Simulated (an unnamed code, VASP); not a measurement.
**Na4Si3O8 (glassy 60SiO2-40Na2O (mol %)): VASP beside the unnamed code**

Wanted: the spread between two codes on one cell, functional and k mesh. The cell is taken from a series of runs on this material, whose earlier steps may have relaxed, scaled, displaced or heated it; both programs get it as it stands.

Calculated with the unnamed code; plane waves, with VASP 6.6.1 beside it; LDA.

### 1. Set-up

The cell holds 195 atoms: 39 Si, 52 Na and 104 O. Its edges and angles: a = 13.544 Å, b = 13.544 Å, c = 13.544 Å, α = 90.0°, β = 90.0°, γ = 90.0°. As first built, before any earlier steps moved the atoms or strained the cell (in the runner's words): 195 atoms (39 Si, 52 Na, 104 O) placed at random at 2.64 g/cm^3, melted at 4000 K for 10 ps at fixed volume with the Morse and Coulomb pair potential with partial charges (Pedone, Malavasi, Menziani, Cormack and Segre, J. Phys. Chem. B 110, 11780 (2006)). Quenched from 4000 K to 300 K at 20 K/ps and fixed volume, held 5 ps.

### 2. The unnamed code: single point, LDA

The unnamed code runs on its default PAW (the set named soft_2) files.

A single point takes one fixed geometry, so differences don't come from the geometry; what else differs is listed under the comparison.

Input file input.yaml:

```yaml
crystal:
  lattice:
    - [13.5442, 0.0, 0.0]
    - [0.0, 13.5442, 0.0]
    - [0.0, 0.0, 13.5442]
  atoms:
    - { symbol: Si, position: [0.5997, 0.74814, 0.15511] }
    - { symbol: Si, position: [0.66832, 0.22661, 0.52356] }
    - { symbol: Si, position: [0.38848, 0.25839, 0.32993] }
    - { symbol: Si, position: [0.88041, 0.12701, 0.56305] }
    - { symbol: Si, position: [0.26893, 0.01471, 0.76323] }
    - { symbol: Si, position: [0.74451, 0.75026, 0.67266] }
    - { symbol: Si, position: [0.96496, 0.93475, 0.93796] }
    - { symbol: Si, position: [0.2851, 0.46495, 0.36655] }
    - { symbol: Si, position: [0.82885, 0.48903, 0.92803] }
    - { symbol: Si, position: [0.2807, 0.76167, 0.5225] }
    - { symbol: Si, position: [0.27318, 0.14659, 0.95041] }
    - { symbol: Si, position: [0.91693, 0.94222, 0.33838] }
    - { symbol: Si, position: [0.69798, 0.41459, 0.09273] }
    - { symbol: Si, position: [0.68996, 0.18052, 0.07642] }
    - { symbol: Si, position: [0.98396, 0.22762, 0.73032] }
    - { symbol: Si, position: [0.16302, 0.26632, 0.5882] }
    - { symbol: Si, position: [0.38358, 0.70564, 0.05533] }
    - { symbol: Si, position: [0.41793, 0.58847, 0.60603] }
    - { symbol: Si, position: [0.57968, 0.01834, 0.46448] }
    - { symbol: Si, position: [0.54138, 0.7226, 0.74757] }
    - { symbol: Si, position: [0.37706, 0.9646, 0.57798] }
    - { symbol: Si, position: [0.127, 0.47123, 0.53421] }
    - { symbol: Si, position: [0.34204, 0.37337, 0.98095] }
    - { symbol: Si, position: [0.26691, 0.11598, 0.44052] }
    - { symbol: Si, position: [0.6898, 0.63587, 0.33393] }
    - { symbol: Si, position: [0.99859, 0.24289, 0.15534] }
    - { symbol: Si, position: [0.05677, 0.75734, 0.58267] }
    - { symbol: Si, position: [0.81138, 0.3734, 0.72551] }
    - { symbol: Si, position: [0.6458, 0.21165, 0.74667] }
    - { symbol: Si, position: [0.81726, 0.1345, 0.25253] }
[... 159 atom lines left out ...]
    - { symbol: O, position: [0.57593, 0.16, 0.10222] }
    - { symbol: O, position: [0.10617, 0.60269, 0.06572] }
    - { symbol: O, position: [0.92951, 0.86628, 0.24326] }
    - { symbol: O, position: [0.99131, 0.19843, 0.04063] }
    - { symbol: O, position: [0.3494, 0.21471, 0.2276] }
    - { symbol: O, position: [0.15809, 0.18703, 0.93801] }
kpoints:
  mp_grid: { grid: [1, 1, 1] }
hamiltonian:
  xc: lda
scf:
  occupations: { method: gaussian, width: 0.025 }
output:
  forces: true
  stress: true
  populations: intrinsic
  dos:
    method: { smearing: { sigma: 0.1 } }
    de: 0.1
    projected: { site_lists: { Na: [Na], O: [O], Si: [Si] } }
  eigenvalues: true
  write_density: true
  write_potential: true
  volumetric_format: npy
  elf: true
```

The run is started by

```bash
$ dft run input.yaml --threads 4 --pin off --max-ram 15872MiB --backend cpu --events-out ev --progress --plain --runs-dir out
```

Numbers of over 12 decimals in the logs are rounded to 6 here.

Log:

```text
Engine: dft, x86_64-unknown-linux-gnu
Pseudopotentials: kind: paw
Pseudopotential: Si, paw, valence charge 4, recommended cutoff 420 eV (normal), Si.paw
Pseudopotential: Na, paw, valence charge 9, recommended cutoff 420 eV (normal), Na.paw
Pseudopotential: O, paw, valence charge 6, recommended cutoff 420 eV (normal), O.paw
Functional definition: SPW92
  exchange = slater_x
  correlation = pw_c
Crystal: 195 atoms, lattice volume = 2484.621 Å³
Basis set: ecut = 420 eV, 48501 PW (Γ)
Bands: 819, of which v1, the nominal top of the filled ones, is band 624 counted from 1 (623 counted from 0)
Symmetry: 1 space group operations
Space group: P1 (ITA 1), of the structure as read, at distance tolerance 1.4e-4 Å
k-points: 1
Non-local potential: Si, projectors of the file, l = 0: 2, l = 1: 2, l = 2: 2
Non-local potential: Na, projectors of the file, l = 0: 3, l = 1: 2, l = 2: 1
Non-local potential: O, projectors of the file, l = 0: 2, l = 1: 2, l = 2: 1
PAW form: soft (Blöchl's): semilocal exchange-correlation on the pseudo side does not see the compensation charge
PAW frozen core: Si, regenerated for the run's functional, and the local potential with it (the file was generated under x = pbe(κ = 0.804, μ = 0.219515), c = pbe(β = 0.066725))
PAW frozen core: Na, regenerated for the run's functional, and the local potential with it (the file was generated under x = pbe(κ = 0.804, μ = 0.219515), c = pbe(β = 0.066725))
PAW frozen core: O, regenerated for the run's functional, and the local potential with it (the file was generated under x = pbe(κ = 0.804, μ = 0.219515), c = pbe(β = 0.066725))
PAW one-centre angular grid: Si, 110 points (default); XC on 64 Gauss nodes
PAW one-centre angular grid: Na, 110 points (default); XC on 64 Gauss nodes
PAW one-centre angular grid: O, 110 points (default); XC on 64 Gauss nodes
Initial density: superposition of atomic densities (neutral atoms: chi_scale 0, normalization atom), corrected by the library's trained network
Initial wavefunctions: pseudopotential atomic-orbital guess
Functional: x = slater, c = lda
SCF iter   1: F=—  HF=-157958.351008 eV  |F-HF|=—  |Δ(HF+E_count)|=         —  Δρ=1.40e-2  dr2=4.32e0  ethr=1.77e-3  ⟨swp⟩=6.0  Hψ=3071  notcnv=0  defer=178
preconditioner: auto → Resta (q_TF=auto, 2.432 Å⁻¹)  ε∞=2.7  [insulator: Δε(μ)=2.538 eV  Ē_g=19.085 eV  σ=0.025 eV  W_gap=1.00  n_scr=618 (ndim 8)  ℏωp=25.2 eV  f_vac=0.132  D(μ)=0.00/eV (n_scr^D=0)  ε∞_Penn≈2.7]
SCF iter   2: F=—  HF=-157956.936620 eV  |F-HF|=—  |Δ(HF+E_count)|=    1.41e0  Δρ=4.18e-3  dr2=2.28e-1  ethr=3.46e-4  ⟨swp⟩=2.0  Hψ=1313  notcnv=0  defer=187
SCF iter   3: F=—  HF=-157956.866351 eV  |F-HF|=—  |Δ(HF+E_count)|=   7.03e-2  Δρ=1.67e-3  dr2=6.64e-2  ethr=1.83e-5  ⟨swp⟩=2.0  Hψ=1003  notcnv=0  defer=187
SCF iter   4: F=—  HF=-157956.847292 eV  |F-HF|=—  |Δ(HF+E_count)|=   1.91e-2  Δρ=7.25e-4  dr2=1.33e-2  ethr=5.32e-6  ⟨swp⟩=2.0  Hψ=1003  notcnv=0  defer=187
SCF iter   5: F=—  HF=-157956.844334 eV  |F-HF|=—  |Δ(HF+E_count)|=   2.96e-3  Δρ=2.80e-4  dr2=1.98e-3  ethr=1.06e-6  ⟨swp⟩=2.0  Hψ=995  notcnv=0  defer=187
SCF iter   6: F=—  HF=-157956.844100 eV  |F-HF|=—  |Δ(HF+E_count)|=   2.34e-4  Δρ=1.37e-4  dr2=4.54e-4  ethr=1.59e-7  ⟨swp⟩=2.0  Hψ=1255  notcnv=0  defer=187
SCF iter   7: F=—  HF=-157956.844073 eV  |F-HF|=—  |Δ(HF+E_count)|=   2.71e-5  Δρ=5.04e-5  dr2=6.52e-5  ethr=3.64e-8  ⟨swp⟩=2.0  Hψ=944  notcnv=0  defer=187
SCF iter   8: F=—  HF=-157956.845049 eV  |F-HF|=—  |Δ(HF+E_count)|=   9.77e-4  Δρ=1.63e-5  dr2=6.55e-6  ethr=5.22e-9  ⟨swp⟩=2.0  Hψ=979  notcnv=0  defer=187
SCF iter   9: F=—  HF=-157956.845049 eV  |F-HF|=—  |Δ(HF+E_count)|=   1.92e-7  Δρ=5.70e-6  dr2=8.22e-7  ethr=5.25e-10  ⟨swp⟩=2.0  Hψ=1000  notcnv=0  defer=187
SCF iter  10: F=—  HF=-157956.845049 eV  |F-HF|=—  |Δ(HF+E_count)|=   2.40e-7  Δρ=2.41e-6  dr2=1.38e-7  ethr=6.58e-11  ⟨swp⟩=2.0  Hψ=1201  notcnv=0  defer=187
SCF iter  11: F=-157956.845049 eV  HF=-157956.845049 eV  |F-HF|=2.11e-8  |Δ(HF+E_count)|=   3.21e-8  Δρ=1.27e-6  dr2=3.37e-8  ethr=8.01e-12  ⟨swp⟩=18.0  Hψ=6607  notcnv=0
SCF 1 converged in 11 iterations: F = -157956.845049 eV  dr2 = 3.37e-8
  greatest PAW one-centre occupation: 0.999 electrons in one spin orbital (limit 2), on the Na atom at site 74 (counted from 0), in its partial waves of l = 0
SCF converged after 11 iterations
Free energy (F): -157956.845049 eV
Harris-Foulkes:  -157956.845049 eV  (|F-HF|=2.11e-8)
Internal energy: -157956.845049 eV  (E = F + TS)
E sigma→0 (E₀):  -157956.845049 eV
Fermi energy:    5.735181 eV
--- Per-component energies (eV) ---
  E_band       = -12936.734812
  E_kinetic    = 26476.104028
  E_local      = -112568.825548  (includes V_loc(G=0)·N_el)
  E_nonlocal   = 12265.284449
  E_hartree    = 40634.749508
  E_xc         = -11769.972565
  E_vxc        = -14260.957679  (∫ρ·V_xc dr)
  E_paw        = -47059.752905  (= ΣΔE_a)
[...]
--- intrinsic populations: 195 sites ---
  site symbol       q [e]
     0     Si      2.4406
     1     Si      2.3817
     2     Si      2.4640
     3     Si      2.3913
     4     Si      2.4766
     5     Si      2.4790
     6     Si      2.4623
     7     Si      2.4769
     8     Si      2.4696
     9     Si      2.3984
    10     Si      2.4076
    11     Si      2.4211
    12     Si      2.4118
    13     Si      2.4801
    14     Si      2.3068
    15     Si      2.2957
    16     Si      2.5322
    17     Si      2.3806
    18     Si      2.3338
    19     Si      2.4755
    20     Si      2.3412
    21     Si      2.4237
    22     Si      2.4682
    23     Si      2.3983
[...]
187      O      6.9018
   188      O      6.9163
   189      O      7.0671
   190      O      7.0788
   191      O      6.8984
   192      O      6.8882
   193      O      7.0944
   194      O      6.8889
  spilling = -0.000000 (of n_electrons = 1248.000000)
```

Wall time 60 s (4 threads of Intel Xeon Platinum 8375C at 2.90GHz (Ice Lake), shared host); peak memory 4.4 GiB.

### 3. VASP: single point, LDA

The same cell, functional (in two slightly different forms), mesh and smearing now go to VASP, with its own data sets.

Lines of VASP's logs that name or quote its potential files are left out.

Input file INCAR:

```
SYSTEM = Na4Si3O8
PREC = Accurate
ENCUT = 600
EDIFF = 1E-06
NELM = 120
ISMEAR = 0
SIGMA = 0.025
LREAL = Auto
ALGO = Normal
GGA = PW92
NBANDS = 708
LORBIT = 11
LWAVE = .FALSE.
LCHARG = .FALSE.
ISIF = 2
LASPH = .TRUE.
GGA_COMPAT = .FALSE.
EFERMI = MIDGAP
```

Input file POSCAR:

```
Na4Si3O8
1.0
   13.5442000000      0.0000000000      0.0000000000
    0.0000000000     13.5442000000      0.0000000000
    0.0000000000      0.0000000000     13.5442000000
Si Na O
39 52 104
Direct
    0.5997000000      0.7481400000      0.1551100000
    0.6683200000      0.2266100000      0.5235600000
    0.3884800000      0.2583900000      0.3299300000
    0.8804100000      0.1270100000      0.5630500000
    0.2689300000      0.0147100000      0.7632300000
    0.7445100000      0.7502600000      0.6726600000
    0.9649600000      0.9347500000      0.9379600000
    0.2851000000      0.4649500000      0.3665500000
    0.8288500000      0.4890300000      0.9280300000
    0.2807000000      0.7616700000      0.5225000000
    0.2731800000      0.1465900000      0.9504100000
    0.9169300000      0.9422200000      0.3383800000
    0.6979800000      0.4145900000      0.0927300000
    0.6899600000      0.1805200000      0.0764200000
    0.9839600000      0.2276200000      0.7303200000
    0.1630200000      0.2663200000      0.5882000000
    0.3835800000      0.7056400000      0.0553300000
    0.4179300000      0.5884700000      0.6060300000
    0.5796800000      0.0183400000      0.4644800000
    0.5413800000      0.7226000000      0.7475700000
    0.3770600000      0.9646000000      0.5779800000
    0.1270000000      0.4712300000      0.5342100000
    0.3420400000      0.3733700000      0.9809500000
    0.2669100000      0.1159800000      0.4405200000
    0.6898000000      0.6358700000      0.3339300000
    0.9985900000      0.2428900000      0.1553400000
    0.0567700000      0.7573400000      0.5826700000
    0.8113800000      0.3734000000      0.7255100000
    0.6458000000      0.2116500000      0.7466700000
    0.8172600000      0.1345000000      0.2525300000
[... 159 atom lines left out ...]
    0.5759300000      0.1600000000      0.1022200000
    0.1061700000      0.6026900000      0.0657200000
    0.9295100000      0.8662800000      0.2432600000
    0.9913100000      0.1984300000      0.0406300000
    0.3494000000      0.2147100000      0.2276000000
    0.1580900000      0.1870300000      0.9380100000
```

Input file KPOINTS:

```
Automatic mesh
0
Gamma
1 1 1
0 0 0
```

The projector-augmented-wave data sets are Si, Na_pv and O (LDA family, release 64).

The run is started by

```bash
$ export OMP_NUM_THREADS=3
$ mpirun -np 1 vasp_gam
```

Log:

```text
[banner, memory and clock lines left out]
running    1 mpi-ranks, on    1 nodes
[...]
Offloading initialized ...    1 GPUs detected
[...]
|                                                                             |
|               ----> ADVICE to this user running VASP <----                  |
|                                                                             |
|     You enforced a specific xc type in the INCAR file but a different       |
|     [... a line on the potential file left out ...]
|     I HOPE YOU KNOW WHAT YOU ARE DOING!                                     |
|                                                                             |

 LDA part: xc-table for (Slater(with rela. corr.)+PW92), standard interpolation
 POSCAR, INCAR and KPOINTS ok, starting setup
[...]
entering main loop
       N       E                     dE             d eps       ncg     rms          rms(c)
DAV:   1     0.205600820652E+05    0.20560E+05   -0.62870E+05  1416   0.217E+03
DAV:   2     0.268724828856E+04   -0.17873E+05   -0.17099E+05  1480   0.612E+02
DAV:   3    -0.118050765471E+04   -0.38678E+04   -0.36669E+04  1472   0.266E+02
DAV:   4    -0.155965669785E+04   -0.37915E+03   -0.37235E+03  1672   0.864E+01
[...]
DAV:  19    -0.137524435010E+04    0.58698E-05   -0.32517E-05  1768   0.141E-02    0.691E-03
DAV:  20    -0.137524435066E+04   -0.56018E-06   -0.17789E-05  1712   0.864E-03    0.663E-03
DAV:  21    -0.137524434989E+04    0.76475E-06   -0.45387E-06  1464   0.494E-03
   1 F= -.13752443E+04 E0= -.13752443E+04  d E =0.000000E+00
```

Parts of OUTCAR (step 3):

```text
  FREE ENERGIE OF THE ION-ELECTRON SYSTEM (eV)
  ---------------------------------------------------
  free  energy   TOTEN  =     -1375.2443498924 eV

  energy  without entropy=    -1375.2443498924  energy(sigma->0) =    -1375.24434989

[... 1 further part left out ...]
```

The run ends at a pressure of -1.50 GPa, with forces up to 0.15 eV/Å.

### 4. Comparison

Known differences besides the potentials themselves: the two LDA forms differ slightly; the data sets hold 1248 valence electrons in the unnamed code (on its default PAW (the set named soft_2) files) and 1144 in VASP; the cutoff is 420 eV in the unnamed code and 600 eV in VASP (PREC = Accurate, projectors in real space); VASP's log shows a relativistic correction to its local exchange, the unnamed code's none. Total energies have different zeros and are not compared.

The two programs side by side:

```tsv
quantity	unnamed code	VASP	difference
pressure (GPa)	-1.64	-1.50	-0.14
gap on the k mesh (eV)	2.420	2.413	+0.008
```

Forces on 7 of the 195 atoms, those with the largest forces and the largest differences (eV/Å; atoms numbered as in POSCAR):

```tsv
atom	unnamed code x, y, z	VASP x, y, z
Si5	0.002, 0.016, 0.020	0.111, 0.072, 0.033
O121	0.000, 0.011, -0.009	0.067, 0.099, -0.059
O137	0.001, -0.004, -0.015	-0.110, 0.023, -0.098
O150	0.005, 0.003, 0.003	0.090, -0.071, 0.047
O160	-0.011, -0.008, -0.007	-0.081, 0.072, 0.059
O181	0.000, 0.001, 0.009	0.117, 0.027, 0.072
O187	-0.002, 0.000, 0.002	0.095, 0.036, -0.081
```

The forces differ by 38 meV/Å r.m.s., where the r.m.s. force is 0.011 eV/Å in the unnamed code and 0.038 eV/Å in VASP: the atoms lie near their places of rest in the unnamed code, so a percentage would say little (all taken over all components). A gap on the mesh is an upper bound, since the band edges may lie between its points.

### 5. Results

| Quantity | Value |
| --- | --- |
| r.m.s. force difference (single point, LDA) | 38 meV/Å |

In words: The r.m.s. force difference is 38 meV/Å (single point, LDA), beyond the 12 meV/Å picked in this series as the mark of a large difference. The data sets hold unlike numbers of valence electrons (1248 in the unnamed code and 1144 in VASP), so part of the differences may come from the potentials. What causes the difference of the single point, LDA pair stays open here. How closely two codes agree says nothing of how well the functional describes the real material.

[Lines on the potential files, build, host, timing and source positions are cut from VASP's logs without a mark.]

[Logs are printed without paths, hosts, clocks, repeated set-up lines and the standing remarks that a program may print on its own settings, such as how far it seeks lower states.]

[Hosts, paths, dates, database ids (printed as entryN), source tags and the programs' standing remarks are cut or masked in the printed files.]

[VASP runs that did not converge can be left out without a line of their own.]
